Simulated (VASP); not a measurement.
# Li16TeO7 (a cell with a defect) in VASP: notebook

The runs below take Li16TeO7 (a cell with a defect) through single point, relaxation of the atoms, with PBE.

All numbers are computed with VASP 6.6.1; they aren't measurements. Logs are shortened: lines on timing, memory, paths and dates and some standing lists are left out, and cuts for length are marked.

## (1) The structure

The cell holds a defect, 24 atoms: a = 6.520 Å, b = 6.520 Å, c = 6.520 Å, α = 60.00°, β = 60.00°, γ = 60.00°.

## (2) Single point, PBE

The input, INCAR:

```
SYSTEM = Li16TeO7
ALGO     = Normal         ! electronic algorithm
EDIFF    = 1E-6           ! SCF threshold, eV
ENCUT    = 520            ! plane-wave cutoff, eV
GGA      = PE             ! functional
ISIF     = 2              ! what is computed and relaxed
ISMEAR   = -1             ! smearing method
LASPH    = .True.         ! aspherical terms in the spheres
LCHARG   = .False.        ! write CHGCAR
LREAL    = Auto         
LWAVE    = .False.        ! write WAVECAR
NBANDS   = 66             ! bands
NELM     = 60             ! most SCF steps
PREC     = Accurate       ! precision mode
SIGMA    = 0.01           ! smearing width, eV
```

The input, KPOINTS:

```
k-points
0
Gamma
  4 4 4
  0 0 0
```

The input, POSCAR:

```
Li16TeO7
1.0
    0.0000000000      4.6100000000      4.6100000000
    4.6100000000      0.0000000000      4.6100000000
    4.6100000000      4.6100000000      0.0000000000
Li Te O
16 1 7
Direct
    0.1438050639      0.1438050639      0.1438050639
    0.1438050639      0.1438050639      0.5685848083
    0.1438050639      0.5685848083      0.1438050639
    0.1388389882      0.6203870039      0.6203870039
    0.5685848083      0.1438050639      0.1438050639
    0.6203870039      0.1388389882      0.6203870039
    0.6203870039      0.6203870039      0.1388389882
    0.6203870039      0.6203870039      0.6203870039
    0.3796129961      0.3796129961      0.3796129961
    0.3796129961      0.3796129961      0.8611610118
    0.3796129961      0.8611610118      0.3796129961
    0.4314151917      0.8561949361      0.8561949361
    0.8611610118      0.3796129961      0.3796129961
    0.8561949361      0.4314151917      0.8561949361
    0.8561949361      0.8561949361      0.4314151917
    0.8561949361      0.8561949361      0.8561949361
    0.0000000000      0.0000000000      0.0000000000
    0.0000000000      0.0000000000      0.5000000000
    0.0000000000      0.5000000000      0.0000000000
    0.0000000000      0.5000000000      0.5000000000
    0.5000000000      0.0000000000      0.0000000000
    0.5000000000      0.0000000000      0.5000000000
    0.5000000000      0.5000000000      0.0000000000
    0.5000000000      0.5000000000      0.5000000000
```

Potentials or basis: VASP PAW PBE potentials, release 64 (Li_sv, Te, O).

On the command line:

```bash
cat potpaw_PBE.64/Li_sv/POTCAR potpaw_PBE.64/Te/POTCAR potpaw_PBE.64/O/POTCAR > POTCAR
mpirun -np 1 vasp_std > vasp.out
```

OUTCAR:

```text
SYSTEM = Li16TeO7
   EDIFF = 1E-6
   ENCUT = 520
   GGA = PE
   ISIF = 2
   ISMEAR = -1
   LASPH = .True.
   LREAL = Auto
   NELM = 60
   PREC = Accurate

 ion  position               nearest neighbor table
   1  0.144  0.144  0.144-  18 1.92  19 1.92  21 1.92  10 2.20  11 2.20  13 2.20  17 2.30
   2  0.144  0.144  0.569-  18 1.92  20 1.92  22 1.92  13 2.20  11 2.20   9 2.20  17 2.30
   3  0.144  0.569  0.144-  19 1.92  20 1.92  23 1.92  13 2.20  10 2.20   9 2.20  17 2.30
   4  0.139  0.620  0.620-  24 1.92  20 2.02  18 2.02  19 2.02  14 2.20  15 2.20  16 2.20   9 2.22
                            11 2.22  10 2.22
   5  0.569  0.144  0.144-  21 1.92  22 1.92  23 1.92  11 2.20  10 2.20   9 2.20  17 2.30
   6  0.620  0.139  0.620-  24 1.92  22 2.02  18 2.02  21 2.02  12 2.20  15 2.20  16 2.20   9 2.22
                            10 2.22  13 2.22
   7  0.620  0.620  0.139-  24 1.92  23 2.02  19 2.02  21 2.02  12 2.20  14 2.20  16 2.20   9 2.22
                            11 2.22  13 2.22
   8  0.620  0.620  0.620-  24 1.92  22 2.02  23 2.02  20 2.02  14 2.20  15 2.20  12 2.20  11 2.22
                            10 2.22  13 2.22
   9  0.380  0.380  0.380-  24 1.92  22 2.02  23 2.02  20 2.02   3 2.20   5 2.20   2 2.20   6 2.22
                             7 2.22   4 2.22
  10  0.380  0.380  0.861-  24 1.92  23 2.02  19 2.02  21 2.02   3 2.20   5 2.20   1 2.20   8 2.22
                             6 2.22   4 2.22
  11  0.380  0.861  0.380-  24 1.92  22 2.02  18 2.02  21 2.02   2 2.20   5 2.20   1 2.20   8 2.22
[... 19 lines left out ...]
  23  0.500  0.500  0.000-   3 1.92   5 1.92  12 1.92  14 1.92   7 2.02  10 2.02   9 2.02   8 2.02

  24  0.500  0.500  0.500-   8 1.92   9 1.92   4 1.92   6 1.92  11 1.92  13 1.92   7 1.92  10 1.92

  LATTYP: Found a face centered cubic cell.
 ALAT       =     9.2200000000

  Lattice vectors:

 A1 = (   0.0000000000,   4.6100000000,   4.6100000000)
 A2 = (   4.6100000000,   0.0000000000,   4.6100000000)
 A3 = (   4.6100000000,   4.6100000000,   0.0000000000)

Analysis of symmetry for initial positions (statically):
=====================================================================
 Subroutine PRICEL returns:
 Original cell was already a primitive cell.

 Routine SETGRP: Setting up the symmetry group for a
 face centered cubic supercell.

 Subroutine GETGRP returns: Found 48 space group operations
 (whereof 48 operations were pure point group operations)
 out of a pool of 48 trial point group operations.

The static configuration has the point symmetry O_h .

Analysis of symmetry for dynamics (positions and initial velocities):
=====================================================================
 Subroutine PRICEL returns:
[... 145 lines left out ...]
   TEBEG  =    0.0;   TEEND  =   0.0 temperature during run
   PSTRESS=    0.0 pullay stress
   NELECT =      96.0000    total number of electrons
   NUPDOWN=      -1.0000    fix difference up-down
   EMIN   =  10.00;   EMAX   =-10.00  energy-range for DOS
   EFERMI =   0.00;   METHOD = LEGACY
   ISMEAR =    -1;   SIGMA  =   0.01  broadening in eV -4-tet -1-fermi 0-gaus
   EFERMI_NEDOS =   21; number of points for ismear=-14 and -15
   IALGO  =     38    algorithm
   IMIX   =      4    mixing-type and parameters
     AMIX     =   0.40;   BMIX     =  1.00
     AMIX_MAG =   1.60;   BMIX_MAG =  1.00
  volume/ion in A,a.u.               =       8.16        55.10
  Fermi-wavevector in a.u.,A,eV,Ry     =   1.290588  2.438858 22.662103  1.665618
  Thomas-Fermi vector in A             =   2.422410
   LORBIT       =      0    0 simple, 1 ext, 2 COOP (PROOUT), +10 PAW based schemes
   GGA     = PE    functional components
   LHFCALC =     F    Hartree Fock is set to
   AEXX    =    0.0000 exact exchange contribution
   IVDW    =     0    specifies the selected vdW correction
   LEPSILON=     F    determine dielectric tensor
   LRPA    =     F    only Hartree local field effects (RPA)
 non-spin polarized calculation
  energy-cutoff  :      520.00
  volume of cell :      195.94
 maximum number of plane-waves:      5297
   NGX = 25   NGY = 25   NGZ = 25

 number of electron      96.0000051 magnetization

 Free energy of the ion-electron system (eV)
  ---------------------------------------------------
  ext. energy  EPLUGINS =         0.00000000
  ---------------------------------------------------
  free energy    TOTEN  =      -104.31116257 eV

  energy without entropy =     -104.31116257  energy(sigma->0) =     -104.31116257

 E-fermi :   4.9148     XC(G=0): -10.1952

 val. band max:        4.6482615484   @ k =   0.0000   0.0000   0.0000
 cond. band min:       6.6581294087   @ k =   0.0000   0.0000   0.0000
 fundamental gap:      2.0098678603
 Fermi energy:         4.9148415140

 k-point     1 :       0.0000    0.0000    0.0000
  band No.  band energies     occupation
      1     -40.9139      2.00000
      2     -40.8096      2.00000
      3     -40.8096      2.00000
      4     -40.8096      2.00000
      5     -40.7358      2.00000
      6     -40.7358      2.00000
[... 493 lines left out ...]
     59      12.7915      0.00000
     60      12.9929      0.00000
 [bands above 60 left out]

------------------------ aborting loop because EDIFF is reached ----------------------------------------

  FORCE on cell =-STRESS in cart. coord.  units (eV):
  Direction    XX          YY          ZZ          XY          YZ          ZX
  --------------------------------------------------------------------------------------
  -------------------------------------------------------------------------------------
  Total       21.8966088     21.8966088     21.8966088     -0.0000000     -0.0000000     -0.0000000
  in kB      179.0418969    179.0418969    179.0418969     -0.0000000     -0.0000000     -0.0000000
  external PRESSURE =     179.0418969 kB  Pullay stress =       0.0000000 kB

 VOLUME and BASIS-vectors are now :
 -----------------------------------------------------------------------------
  energy-cutoff  :      520.00
  volume of cell :      195.94
      direct lattice vectors                 reciprocal lattice vectors
     0.000000000  4.610000000  4.610000000    -0.108459870  0.108459870  0.108459870
     4.610000000  0.000000000  4.610000000     0.108459870 -0.108459870  0.108459870
     4.610000000  4.610000000  0.000000000     0.108459870  0.108459870 -0.108459870

 POSITION                                       TOTAL-FORCE (eV/Angst)
 -----------------------------------------------------------------------------------
      1.32588      1.32588      1.32588         0.016911      0.016911      0.016911
      3.28412      3.28412      1.32588        -0.016911     -0.016911      0.016911
      3.28412      1.32588      3.28412        -0.016911      0.016911     -0.016911
      5.71997      3.50003      3.50003         0.006411     -0.006411     -0.006411
      1.32588      3.28412      3.28412         0.016911     -0.016911     -0.016911
      3.50003      5.71997      3.50003        -0.006411      0.006411     -0.006411
[... 16 lines left out ...]
      2.30500      2.30500      4.61000        -0.000000      0.000000     -0.000000
      4.61000      4.61000      4.61000         0.000000      0.000000     -0.000000
 -----------------------------------------------------------------------------------
    total drift:                                0.000000      0.000000      0.000000

  FREE ENERGIE OF THE ION-ELECTRON SYSTEM (eV)
  ---------------------------------------------------
  free  energy   TOTEN  =      -104.3111625654 eV

  energy  without entropy=     -104.3111625654  energy(sigma->0) =     -104.31116257
```

Run time: 2.4 min. Hardware: 1 thread of Intel Xeon Platinum 8488C (Sapphire Rapids), shared host; peak memory 0.35 GiB.

Results:

- Free energy: -104.3112 eV
- Largest force: 0.029 eV/Å
- Band gap on the k mesh: 2.01 eV, direct

Forces on the atoms (eV/Å):
```
Li   0.017  0.017  0.017
Li  -0.017 -0.017  0.017
Li  -0.017  0.017 -0.017
Li   0.006 -0.006 -0.006
Li   0.017 -0.017 -0.017
Li  -0.006  0.006 -0.006
Li  -0.006 -0.006  0.006
Li   0.006  0.006  0.006
Li  -0.006 -0.006 -0.006
Li   0.006  0.006 -0.006
Li   0.006 -0.006  0.006
Li  -0.017  0.017  0.017
Li  -0.006  0.006  0.006
Li   0.017 -0.017  0.017
Li   0.017  0.017 -0.017
Li  -0.017 -0.017 -0.017
Te   0.000  0.000  0.000
O    0.000  0.000  0.000
O    0.000  0.000  0.000
O    0.000  0.000  0.000
O    0.000  0.000  0.000
O    0.000  0.000  0.000
O    0.000  0.000  0.000
O    0.000  0.000  0.000
```

Levels at points of the mesh, in eV from the valence-band top:
```tsv
k point	band 45	band 46	band 47	band 48	band 49	band 50	band 51	band 52
(0.00, 0.00, 0.00)	-2.51	0.00	0.00	0.00	2.01	2.71	2.71	4.33
(0.50, 0.00, 0.00)	-2.59	-1.67	-0.37	-0.37	3.71	3.80	4.71	4.71
(0.50, 0.50, 0.00)	-2.54	-1.79	-0.68	-0.68	3.29	4.51	4.57	4.89
```

Caveat: the cutoff is under 1.25 times the usual one of these potentials, so pressure, stress and relaxed cells hold a basis-set (Pulay) error; spin-orbit coupling is left out, which moves the levels of the heavy elements.

## (3) Relaxation of the atoms, PBE

The input, INCAR:

```
SYSTEM = Li16TeO7
PREC = Accurate
ENCUT = 520
EDIFF = 1E-6
ISMEAR = -1
SIGMA = 0.01
LREAL = Auto
LASPH = .TRUE.
NELM = 60
ALGO = Normal
ISIF = 2
LWAVE = .FALSE.
LCHARG = .FALSE.
GGA = PE
IBRION = 2
NSW = 60
EDIFFG = -0.03
```

The input, KPOINTS:

```
regular mesh
0
G
  4 4 4
  0 0 0
```

The input, POSCAR:

```
Li16TeO7
1.0
    0.0000000000      4.6100000000      4.6100000000
    4.6100000000      0.0000000000      4.6100000000
    4.6100000000      4.6100000000      0.0000000000
Li Te O
16 1 7
Direct
    0.1250000000      0.1250000000      0.1250000000
    0.1250000000      0.1250000000      0.6250000000
    0.1250000000      0.6250000000      0.1250000000
    0.1250000000      0.6250000000      0.6250000000
    0.6250000000      0.1250000000      0.1250000000
    0.6250000000      0.1250000000      0.6250000000
    0.6250000000      0.6250000000      0.1250000000
    0.6250000000      0.6250000000      0.6250000000
    0.3750000000      0.3750000000      0.3750000000
    0.3750000000      0.3750000000      0.8750000000
    0.3750000000      0.8750000000      0.3750000000
    0.3750000000      0.8750000000      0.8750000000
    0.8750000000      0.3750000000      0.3750000000
    0.8750000000      0.3750000000      0.8750000000
    0.8750000000      0.8750000000      0.3750000000
    0.8750000000      0.8750000000      0.8750000000
    0.0000000000      0.0000000000      0.0000000000
    0.0000000000      0.0000000000      0.5000000000
    0.0000000000      0.5000000000      0.0000000000
    0.0000000000      0.5000000000      0.5000000000
    0.5000000000      0.0000000000      0.0000000000
    0.5000000000      0.0000000000      0.5000000000
    0.5000000000      0.5000000000      0.0000000000
    0.5000000000      0.5000000000      0.5000000000
```

Potentials or basis: VASP PAW PBE potentials, release 64 (Li_sv, Te, O).

On the command line:

```bash
cat potpaw_PBE.64/Li_sv/POTCAR potpaw_PBE.64/Te/POTCAR potpaw_PBE.64/O/POTCAR > POTCAR
mpirun -np 1 vasp_std > vasp.out
```

Wall time 12 min (1 thread of Intel Xeon Platinum 8488C (Sapphire Rapids), shared host); peak memory 0.37 GiB.

It converged, with:

| Item | Value |
| --- | --- |
| Free energy | -104.3113 eV |
| Energy gained by relaxing | 258.4 meV/atom |
| Ionic steps | 7 |
| Largest force after relaxing | 0.015 eV/Å |
| Band gap on the k mesh | 2.00 eV, direct |

Forces in eV/Å, atoms in the order of the input:
```
Li   0.009  0.009  0.009
Li  -0.009 -0.009  0.009
Li  -0.009  0.009 -0.009
Li   0.007 -0.007 -0.007
Li   0.009 -0.009 -0.009
Li  -0.007  0.007 -0.007
Li  -0.007 -0.007  0.007
Li   0.007  0.007  0.007
Li  -0.007 -0.007 -0.007
Li   0.007  0.007 -0.007
Li   0.007 -0.007  0.007
Li  -0.009  0.009  0.009
Li  -0.007  0.007  0.007
Li   0.009 -0.009  0.009
Li   0.009  0.009 -0.009
Li  -0.009 -0.009 -0.009
Te   0.000  0.000  0.000
O    0.000  0.000  0.000
O    0.000  0.000  0.000
O    0.000  0.000  0.000
O    0.000  0.000  0.000
O    0.000  0.000  0.000
O    0.000  0.000  0.000
O    0.000  0.000  0.000
```

The path:
| step | energy change (eV) | largest force (eV/Å) | pressure (GPa) |
| --- | --- | --- | --- |
| 1 | 0.0000 | 5.7892 | 27.04 |
| 2 | -5.9391 | 0.8566 | 18.21 |
| 3 | -5.9417 | 0.8820 | 18.10 |
| 4 | -6.1572 | 0.3637 | 17.90 |
| 5 | -6.1999 | 0.0675 | 17.93 |
| 6 | -6.1999 | 0.0693 | 17.92 |
| 7 | -6.2013 | 0.0149 | 17.88 |

Final structure:
```xyz
24
Lattice="0.0000 4.6100 4.6100 4.6100 0.0000 4.6100 4.6100 4.6100 0.0000" Properties=species:S:1:pos:R:3 pbc="T T T"
Li    1.3265    1.3265    1.3265
Li    3.2835    3.2835    1.3265
Li    3.2835    1.3265    3.2835
Li    5.7198    3.5002    3.5002
Li    1.3265    3.2835    3.2835
Li    3.5002    5.7198    3.5002
Li    3.5002    3.5002    5.7198
Li    5.7198    5.7198    5.7198
Li    3.5002    3.5002    3.5002
Li    5.7198    5.7198    3.5002
Li    5.7198    3.5002    5.7198
Li    7.8935    5.9365    5.9365
Li    3.5002    5.7198    5.7198
Li    5.9365    7.8935    5.9365
Li    5.9365    5.9365    7.8935
Li    7.8935    7.8935    7.8935
Te    0.0000    0.0000    0.0000
O     2.3050    2.3050    0.0000
O     2.3050    0.0000    2.3050
O     4.6100    2.3050    2.3050
O     0.0000    2.3050    2.3050
O     2.3050    4.6100    2.3050
O     2.3050    2.3050    4.6100
O     4.6100    4.6100    4.6100
```

Levels at points of the mesh, in eV from the valence-band top:
```csv
k point,band 46,band 47,band 48,band 49,band 50,band 51
"(0.00, 0.00, 0.00)",0.00,0.00,0.00,2.00,2.71,2.71
"(0.50, 0.00, 0.00)",-1.67,-0.37,-0.37,3.70,3.79,4.71
"(0.50, 0.50, 0.00)",-1.79,-0.68,-0.68,3.28,4.50,4.56
```

Caveat: the cutoff is under 1.25 times the usual one of these potentials, so pressure, stress and relaxed cells hold a basis-set (Pulay) error; spin-orbit coupling is left out, which moves the levels of the heavy elements. Expect the measured gap to be larger: semilocal functionals such as PBE lack the derivative discontinuity.

## (4) Single point, PBE, collinear spin, typed start (O vacancy, charge +1, ions relaxed)

The input, INCAR:

```
SYSTEM = Li16O7
PREC = Accurate
ENCUT = 520
EDIFF = 1E-6
ISMEAR = -1
SIGMA = 0.01
LREAL = Auto
LASPH = .TRUE.
NELM = 150
ALGO = Normal
ISIF = 2
LWAVE = .FALSE.
LCHARG = .FALSE.
ISPIN = 2
MAGMOM = 0.5 0.5 0.5 0 0.5 0 0 0 0 0 0 0.5 0 0.5 0.5 0.5 0 0 0 0 0 0 0
LORBIT = 11
GGA = PE
NELECT = 89.0
NBANDS = 66
```

The input, KPOINTS:

```
Automatic mesh
0
G
  4 4 4
  0 0 0
```

The input, POSCAR:

```
Li16O7
1.0
    0.0000000000      4.6100000000      4.6100000000
    4.6100000000      0.0000000000      4.6100000000
    4.6100000000      4.6100000000      0.0000000000
Li O
16 7
Direct
    0.1349291597      0.1349291597      0.1349291597
    0.1349291597      0.1349291597      0.5952125208
    0.1349291597      0.5952125208      0.1349291597
    0.1349116398      0.6216961201      0.6216961201
    0.5952125208      0.1349291597      0.1349291597
    0.6216961201      0.1349116398      0.6216961201
    0.6216961201      0.6216961201      0.1349116398
    0.6216961201      0.6216961201      0.6216961201
    0.3783038799      0.3783038799      0.3783038799
    0.3783038799      0.3783038799      0.8650883602
    0.3783038799      0.8650883602      0.3783038799
    0.4047874792      0.8650708403      0.8650708403
    0.8650883602      0.3783038799      0.3783038799
    0.8650708403      0.4047874792      0.8650708403
    0.8650708403      0.8650708403      0.4047874792
    0.8650708403      0.8650708403      0.8650708403
    0.0000000000      0.0000000000      0.5000000000
    0.0000000000      0.5000000000      0.0000000000
    0.0000000000      0.5000000000      0.5000000000
    0.5000000000      0.0000000000      0.0000000000
    0.5000000000      0.0000000000      0.5000000000
    0.5000000000      0.5000000000      0.0000000000
    0.5000000000      0.5000000000      0.5000000000
```

Potentials or basis: VASP PAW PBE potentials, release 64 (Li_sv, O).

On the command line:

```bash
cat potpaw_PBE.64/Li_sv/POTCAR potpaw_PBE.64/O/POTCAR > POTCAR
mpirun -np 1 vasp_std > vasp.out
```

Run time: 9.3 min. Hardware: 1 thread of AMD EPYC 7R43 (Zen 3), shared host; peak memory 0.43 GiB.

It converged, with:

- Free energy: -107.1088 eV
- Largest force: 0.019 eV/Å
- Band gap on the k mesh: 0.33 eV, indirect (least direct gap 1.47 eV)
- Net moment: 1.00 μB per cell
- Valence electrons inside the program's atomic spheres: Li 2.12; O 5.03, 5.06

Forces on the atoms (eV/Å):
```
Li  -0.011 -0.011 -0.011
Li   0.011  0.011 -0.011
Li   0.011 -0.011  0.011
Li   0.008 -0.008 -0.008
Li  -0.011  0.011  0.011
Li  -0.008  0.008 -0.008
Li  -0.008 -0.008  0.008
Li   0.008  0.008  0.008
Li  -0.008 -0.008 -0.008
Li   0.008  0.008 -0.008
Li   0.008 -0.008  0.008
Li   0.011 -0.011 -0.011
Li  -0.008  0.008  0.008
Li  -0.011  0.011 -0.011
Li  -0.011 -0.011  0.011
Li   0.011  0.011  0.011
O    0.000  0.000  0.000
O    0.000  0.000  0.000
O    0.000  0.000  0.000
O    0.000  0.000  0.000
O    0.000  0.000  0.000
O    0.000  0.000  0.000
O    0.000  0.000  0.000
```

Levels at points of the mesh, in eV from the valence-band top:
Spin up:
```csv
k point,band 41,band 42,band 43,band 44,band 45,band 46,band 47,band 48,band 49,band 50
"(0.00, 0.00, 0.00)",-2.60,-2.33,-2.33,-2.33,-1.15,2.83,3.03,3.03,4.86,4.86
"(0.50, 0.00, 0.00)",-2.73,-2.73,-2.45,-2.45,-0.25,3.01,3.64,3.64,4.48,4.52
"(0.50, 0.50, 0.00)",-2.81,-2.81,-2.79,-2.63,-0.02,2.73,3.83,3.83,4.06,5.07
```
Spin down:
```
           k point  band 40  band 41  band 42  band 43  band 44  band 45  band 46  band 47  band 48  band 49
(0.00, 0.00, 0.00)    -2.58    -2.58    -2.31    -2.31    -2.31     0.33     2.89     3.15     3.15     5.61
(0.50, 0.00, 0.00)    -3.07    -2.71    -2.71    -2.43    -2.43     1.32     3.54     4.07     4.07     4.51
(0.50, 0.50, 0.00)    -2.94    -2.80    -2.80    -2.78    -2.60     1.53     3.24     4.12     4.44     4.44
```

Caveat: the cell carries a net charge on a neutralising background, which shifts energy and pressure; the cell is charged against a uniform background, so pressure and absolute levels hang on convention; the cutoff is under 1.25 times the usual one of these potentials, so pressure, stress and relaxed cells hold a basis-set (Pulay) error.
